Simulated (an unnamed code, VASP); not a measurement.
**CaSe: VASP beside the unnamed code**

Wanted: the spread between two codes on one cell, functional and k mesh. The structure shown is the end of the unnamed-code relaxation below.

Calculated with the unnamed code; plane waves, with VASP 6.6.1 beside it; HSE06.

**1. Set-up**

Symmetry: Fm-3m, No. 225, cubic system. Conventional cell: a = 5.942 Å, b = 5.942 Å, c = 5.942 Å, α = 90.00°, β = 90.00°, γ = 90.00°. Ca has 6 Se at 2.97 Å nearest. Nearest to Se lie 6 Ca at 2.97 Å. Farther neighbours and most contacts between anions are not listed.

**2. The unnamed code: relaxation, HSE06**

The unnamed code runs on its default PAW (the set named soft_2) files.

This run makes the geometry at which the two programs are then compared.

Contents of input.yaml:

```yaml
crystal:
  lattice:
    - [0.0, 2.956, 2.956]
    - [2.956, 0.0, 2.956]
    - [2.956, 2.956, 0.0]
  atoms:
    - { symbol: Ca, position: [0.0, 0.0, 0.0] }
    - { symbol: Se, position: [0.5, 0.5, 0.5] }
kpoints:
  mp_grid: { grid: [6, 6, 6] }
hamiltonian:
  xc: hse06
scf:
  occupations: { method: gaussian, width: 0.02 }
output:
  forces: true
  stress: true
  eigenvalues: true
relax:
  adjacent_minimum: "off"
  f_tol: 0.005
  max_steps: 15
  cell: { stress_tol: 0.03 }
```

On the command line:

```sh
$ dft run input.yaml --threads 4 --pin off --max-ram 8192MiB --backend cpu --events-out ev --progress --plain --runs-dir out
```

Numbers of over 12 decimals in the logs are rounded to 6 here.

The log of the run:

```text
Engine: dft, aarch64-unknown-linux-gnu
Pseudopotentials: kind: paw
Pseudopotential: Ca, paw, valence charge 10, recommended cutoff 420 eV (normal), Ca.paw
Pseudopotential: Se, paw, valence charge 16, recommended cutoff 420 eV (normal), Se.paw
Functional definition: HSE06
  parameter a = 0.25
  parameter omega = 0.11/bohr
  exchange = pbe_x - a*pbe_x_sr(omega) + a*exact_x_sr(omega)
  correlation = pbe_c
Crystal: 2 atoms, lattice volume = 51.659 Å³
Basis set: ecut = 420 eV, 965 PW (Γ), exchange–correlation on 60×60×60 points (8 copies of the dense FFT grid, shifted against one another)
Bands: 17, of which v1, the nominal top of the filled ones, is band 13 counted from 1 (12 counted from 0)
Symmetry: 48 space group operations
Space group: Fm-3m (ITA 225), of the structure as read, at distance tolerance 3.7e-5 Å
k-points: 16 of 216
Non-local potential: Ca, projectors of the file, l = 0: 3, l = 1: 2, l = 2: 2
Non-local potential: Se, projectors of the file, l = 0: 2, l = 1: 2, l = 2: 3, l = 3: 1
PAW form: soft (Blöchl's): semilocal exchange-correlation on the pseudo side does not see the compensation charge
PAW frozen core: Ca, regenerated for the run's functional, and the local potential with it (the file was generated under x = pbe(κ = 0.804, μ = 0.219515), c = pbe(β = 0.066725))
PAW frozen core: Se, regenerated for the run's functional, and the local potential with it (the file was generated under x = pbe(κ = 0.804, μ = 0.219515), c = pbe(β = 0.066725))
PAW one-centre angular grid: Ca, 110 points (default); XC on 64 Gauss nodes
PAW one-centre angular grid: Se, 590 points (default); XC on 64 Gauss nodes
Initial density: superposition of atomic densities (neutral atoms: chi_scale 0, normalization atom), corrected by the library's trained network
Initial wavefunctions: pseudopotential atomic-orbital guess
Functional: x = pbe(κ = 0.804, μ = 0.219515), c = pbe(β = 0.066725), warm-up for x = pbe(κ = 0.804, μ = 0.219515) + 0.25 (exact − pbe) at short range (hse, ω = 0.207870 Å⁻¹), c = pbe(β = 0.066725); HSE06 as pw.x's `hse` composes it (authors' and Libxc's form: `xc: wpbeh`)
SCF iter   1: F=—  HF=-7289.998231 eV  |F-HF|=—  |Δ(HF+E_count)|=         —  Δρ=7.31e-4  dr2=4.71e-4  ethr=1.77e-3  ⟨swp⟩=13.2  Hψ=1361  notcnv=0
preconditioner: auto → none  [insulator: Δε(μ)=2.018 eV  Ē_g=8.923 eV  σ=0.020 eV  W_gap=1.00  n_scr=14 (ndim 8)  ℏωp=14.6 eV  f_vac=0.000  D(μ)=0.00/eV (n_scr^D=0)]
iter 2 solved again at ethr=1.64e-7 eV; its pass at ethr=1.81e-6 eV (dr2=4.27e-5 eV) is discarded
SCF iter   2: F=-7289.998448 eV  HF=-7289.998459 eV  |F-HF|=1.13e-5  |Δ(HF+E_count)|=   2.28e-4  Δρ=3.08e-4  dr2=4.30e-5  ethr=1.64e-7  ⟨swp⟩=3.1  Hψ=1543  notcnv=0  defer=5
SCF 1 stopped early in 2 iterations: F = -7289.998448 eV  dr2 = 4.30e-5
  greatest PAW one-centre occupation: 1.000 electrons in one spin orbital (limit 2), on the Se atom at site 1 (counted from 0), in its partial waves of l = 2
Initial density: handed on by an earlier stage of this run
Initial wavefunctions: those handed on with the density
Functional: x = pbe(κ = 0.804, μ = 0.219515) + 0.25 (exact − pbe) at short range (hse, ω = 0.207870 Å⁻¹), c = pbe(β = 0.066725); HSE06 as pw.x's `hse` composes it (authors' and Libxc's form: `xc: wpbeh`)
Exchange kernel: α = 0.2500, screened, ω = 0.2079 Å⁻¹, Wigner–Seitz truncation, v(0) = 1046.7798 eV·Å³, q-mesh 6×6×6, nearest image of the exchange supercell L = 25.08 Å, pair-density grid 15×15×15, without the augmentation charges, whose exchange is taken in its separable form by FFT convolution over the k-point mesh (sized by the pseudopotential files, 24×24×24 at the most), smooth part of the exact exchange by density-matrix convolution
Frozen-core exchange: fock
SCF iter   1: F=—  HF=-7292.546762 eV  |F-HF|=—  |Δ(HF+E_count)|=         —  Δρ=3.79e-3  dr2=1.66e-2  ethr=1.65e-6  ⟨swp⟩=9.1  Hψ=1372  notcnv=0
preconditioner: auto → none  [insulator: Δε(μ)=3.065 eV  Ē_g=10.736 eV  σ=0.020 eV  W_gap=1.00  n_scr=14 (ndim 8)  ℏωp=14.6 eV  f_vac=0.000  D(μ)=0.00/eV (n_scr^D=0)]
SCF iter   2: F=—  HF=-7292.535634 eV  |F-HF|=—  |Δ(HF+E_count)|=   1.11e-2  Δρ=2.07e-3  dr2=1.70e-3  ethr=1.65e-6  ⟨swp⟩=5.4  Hψ=1046  notcnv=0
SCF iter   3: F=—  HF=-7292.542327 eV  |F-HF|=—  |Δ(HF+E_count)|=   6.69e-3  Δρ=1.14e-3  dr2=5.10e-4  ethr=1.65e-6  ⟨swp⟩=4.8  Hψ=931  notcnv=0
SCF iter   4: F=—  HF=-7292.542147 eV  |F-HF|=—  |Δ(HF+E_count)|=   1.80e-4  Δρ=5.16e-4  dr2=8.26e-5  ethr=1.65e-6  ⟨swp⟩=3.2  Hψ=633  notcnv=0
SCF iter   5: F=—  HF=-7292.542131 eV  |F-HF|=—  |Δ(HF+E_count)|=   1.59e-5  Δρ=2.72e-5  dr2=1.77e-5  ethr=2.81e-7  ⟨swp⟩=2.7  Hψ=494  notcnv=0
SCF iter   6: F=—  HF=-7292.542341 eV  |F-HF|=—  |Δ(HF+E_count)|=   2.09e-4  Δρ=1.26e-4  dr2=1.69e-5  ethr=6.89e-10  ⟨swp⟩=5.8  Hψ=1065  notcnv=0
[...]
SCF iter   4: F=—  HF=-7292.544368 eV  |F-HF|=—  |Δ(HF+E_count)|=   1.61e-7  Δρ=3.03e-6  dr2=8.10e-9  ethr=4.50e-11  ⟨swp⟩=4.5  Hψ=729  notcnv=0
[...]
SCF 10 stopped early in 7 iterations: F = -7292.544368 eV  dr2 = 1.84e-11
hybrid outer 2: dexx = +2.039e-7 eV, tail = 6.27e-8 eV, Δε = 4.56e-3 eV (about 3.00e-4 eV left of the loop's levels)
[...]
Frozen-core exchange: fock
[...]
preconditioner: auto → none  [insulator: Δε(μ)=3.753 eV  Ē_g=11.304 eV  σ=0.020 eV  W_gap=1.00  n_scr=14 (ndim 8)  ℏωp=14.5 eV  f_vac=0.001  D(μ)=0.00/eV (n_scr^D=0)]
SCF iter   2: F=—  HF=-7292.544336 eV  |F-HF|=—  |Δ(HF+E_count)|=   2.94e-4  Δρ=1.54e-4  dr2=3.70e-7  ethr=4.00e-9  ⟨swp⟩=3.1  Hψ=537  notcnv=0  defer=1
iter 3 solved again at ethr=5.76e-11 eV; its pass at ethr=1.02e-9 eV (dr2=1.50e-8 eV) is discarded
SCF iter   3: F=—  HF=-7292.544416 eV  |F-HF|=—  |Δ(HF+E_count)|=   8.02e-5  Δρ=8.32e-6  dr2=1.61e-8  ethr=5.76e-11  ⟨swp⟩=2.8  Hψ=1169  notcnv=0  defer=8
SCF iter   4: F=—  HF=-7292.544416 eV  |F-HF|=—  |Δ(HF+E_count)|=   1.66e-7  Δρ=1.25e-6  dr2=7.51e-10  ethr=5.76e-11  ⟨swp⟩=4.1  Hψ=707  notcnv=0  defer=52
SCF iter   5: F=—  HF=-7292.544416 eV  |F-HF|=—  |Δ(HF+E_count)|=   2.14e-9  Δρ=2.70e-7  dr2=1.07e-10  ethr=2.60e-12  ⟨swp⟩=4.9  Hψ=847  notcnv=0  defer=52
SCF iter   6: F=—  HF=-7292.544416 eV  |F-HF|=—  |Δ(HF+E_count)|=  5.68e-10  Δρ=3.53e-7  dr2=1.09e-10  ethr=1.00e-12  ⟨swp⟩=5.8  Hψ=794  notcnv=0
SCF iter   7: F=-7292.544409 eV  HF=-7292.544416 eV  |F-HF|=6.73e-6  |Δ(HF+E_count)|=  5.73e-11  Δρ=8.68e-8  dr2=2.97e-12  ethr=1.00e-12  ⟨swp⟩=3.0  Hψ=536  notcnv=0
SCF 12 converged in 7 iterations: F = -7292.544409 eV  dr2 = 2.97e-12
hybrid outer 1: dexx = +2.215e-8 eV, tail = 2.21e-8 eV
Exchange kernel: α = 0.2500, screened, ω = 0.2079 Å⁻¹, Wigner–Seitz truncation, v(0) = 1046.7917 eV·Å³, q-mesh 6×6×6, nearest image of the exchange supercell L = 25.21 Å, pair-density grid 15×15×15, without the augmentation charges, whose exchange is taken in its separable form by FFT convolution over the k-point mesh (sized by the pseudopotential files, 24×24×24 at the most), smooth part of the exact exchange by density-matrix convolution
Frozen-core exchange: fock
SCF iter   1: F=—  HF=-7292.544409 eV  |F-HF|=—  |Δ(HF+E_count)|=         —  Δρ=3.32e-7  dr2=3.06e-11  ethr=6.10e-12  ⟨swp⟩=14.2  Hψ=1283  notcnv=0
preconditioner: auto → none  [insulator: Δε(μ)=3.008 eV  Ē_g=10.519 eV  σ=0.020 eV  W_gap=1.00  n_scr=14 (ndim 8)  ℏωp=14.5 eV  f_vac=0.002  D(μ)=0.00/eV (n_scr^D=0)]
SCF iter   2: F=—  HF=-7292.544409 eV  |F-HF|=—  |Δ(HF+E_count)|=  7.46e-11  Δρ=1.52e-7  dr2=8.14e-12  ethr=1.00e-12  ⟨swp⟩=2.0  Hψ=480  notcnv=0
SCF iter   3: F=-7292.544409 eV  HF=-7292.544409 eV  |F-HF|=3.64e-12  |Δ(HF+E_count)|=  1.46e-11  Δρ=5.28e-8  dr2=2.57e-12  ethr=1.00e-12  ⟨swp⟩=2.0  Hψ=480  notcnv=0
SCF 13 converged in 3 iterations: F = -7292.544409 eV  dr2 = 2.57e-12
  Residual-converged pass: ⟨swp⟩=4.2  Hψ=799  notcnv=0  max |occ|·‖R‖ = 9.5e-9 eV (tolerance 1.0e-8 eV)  dr2=2.63e-12  dr2_onsite=5.13e-14  max |Δocc| = 0.0e0
hybrid outer 2: dexx = +5.525e-11 eV, tail = 1.12e-11 eV, Δε = 1.50e-5 eV (about 4.16e-7 eV left of the loop's levels)
relax step   4: F+E_penalty+E_count = -7292.54440949 eV  Δ(F+E_penalty+E_count) = -4.102e-5 eV  max|allowed force component| = 3.353e-30 eV/Å  Δτ_max = 0.0000 Å  P = -0.008 GPa  Ω = 52.462 Å³  stress off target by 8.07e-3 GPa  SCF on the basis re-selected at this cell (its energy is not comparable with the rows above)  (10 SCF iters)
basis re-selected at this cell: Δ(F+E_penalty+E_count) = -4.102e-5 eV, ΔP = -0.000 GPa vs the last step (what re-selecting the basis moved, of the pressure what is left beyond the Pulay correction that the steps carried, after the strain that the cell walked since its last selection, with what the two solves' SCF thresholds leave and, on support functions, any second-order correction that the steps lacked; it is no m [...]
hybrid SCF converged: 2 outer / 10 inner (+0 warm-up), last move |dexx| = 5.53e-11 eV, tail = 1.12e-11 eV
Stability not checked: this state was not tested for a lower state beside it, because the functional holds exact exchange (a hybrid, or Hartree-Fock), whose exchange loop this test does not read (fock_operator; see scf.lower_state_search)
Free energy (F): -7292.544409 eV
Frozen-core exchange: fock
Harris-Foulkes:  -7292.544409 eV  (|F-HF|=3.64e-12)
Internal energy: -7292.544409 eV  (E = F + TS)
E sigma→0 (E₀):  -7292.544409 eV
Fermi energy:    7.862506 eV
--- Per-component energies (eV) ---
  E_band       = -583.838468
  E_kinetic    = 397.430649
  E_local      = -3220.379022  (includes V_loc(G=0)·N_el)
  E_nonlocal   = -534.267636
  E_hartree    = 1478.730268
  E_xc         = -194.684268
  E_vxc        = -216.088127  (∫ρ·V_xc dr)
  E_exx        = -97.115814  (= α·E_x^exact, valence–valence)
  E_paw        = -2720.982177  (= ΣΔE_a)
  E_vpaw       = 226.237387  (= ΣTr[D̂ρ^β])
  E_aug_tail   = -0.000595  (compensation charges beyond the density's cutoff)
  E_ewald      = -2400.052608
  E_core_change = -1.223205  (= ΣΔE_core)
  E_smearing   = -0.000000  (= −TS)
  E_closure    = -0.000001  (closes the sum)
  Σ components = -7292.544409   (vs F -7292.544409, Δ=9.09e-13)
--- Forces (eV/Å), atoms counted from 1 ---
  atom   1  Ca    -0.00000000     0.00000000    -0.00000000
  atom   2  Se    -0.00000000     0.00000000     0.00000000
  max |Σ_I F_I| component: 8.02e-30 eV/Å
--- Stress (GPa, compression-positive) ---
       -0.008073      -0.000000      -0.000000
       -0.000000      -0.008073      -0.000000
       -0.000000      -0.000000      -0.008073
  P = ⅓ Tr σ = -0.0081 GPa (-0.081 kbar)
--- Band table (eV; the first three rows and the last of 16) ---
  k-point 0: bands = [... 9 lower, -6.4777, 6.3583, 6.3583, 6.3583, 10.5745, 11.2832, 11.2832, 11.2832]
  k-point 1: bands = [... 9 lower, -6.3014, 5.1346, 5.9784, 5.9784, 11.0529, 11.6803, 11.6803, 12.1923]
  k-point 2: bands = [... 9 lower, -5.9183, 3.5005, 5.3845, 5.3845, 11.2970, 12.6209, 12.6209, 13.7065]
  k-point 15: bands = [... 9 lower, -5.7499, 3.8703, 4.6623, 4.7555, 10.7528, 12.7261, 13.1288, 13.6423]
--- Relaxed structure (3 steps of the walk, 3 accepted, 1 SCFs on fresh bases) ---
  F+E_penalty+E_count = -7292.54440949 eV   max|allowed force component| = 3.353e-30 eV/Å   (the final SCF, on the basis selected at the relaxed cell)
  cell:  # Å, volume = 52.4623 Å³
    - [0, 2.971250, 2.971250]
    - [2.971250, 0, 2.971250]
    - [2.971250, 2.971250, 0]
  atoms:
    - { symbol: Ca, position: [0, 0, 0] }
    - { symbol: Se, position: [0.5, 0.5, 0.5] }
```

It took 36 s on 4 threads of Arm Neoverse V2, shared host; peak memory 1.5 GiB.

In the SCF lines HF is the Harris–Foulkes energy and dr2 the Hartree energy of the density residual, in eV; the loop may stop once dr2 is under the threshold and the program's other checks hold. Hψ counts applications of the Hamiltonian.

[end of part 1 of 2]

[Lines on the potential files, build, host, timing and source positions are cut from VASP's logs without a mark.]

[Logs are printed without paths, hosts, clocks, repeated set-up lines and the standing remarks that a program may print on its own settings, such as how far it seeks lower states.]

[Hosts, paths, dates, database ids (printed as entryN), source tags and the programs' standing remarks are cut or masked in the printed files.]

[VASP runs that did not converge can be left out without a line of their own.]
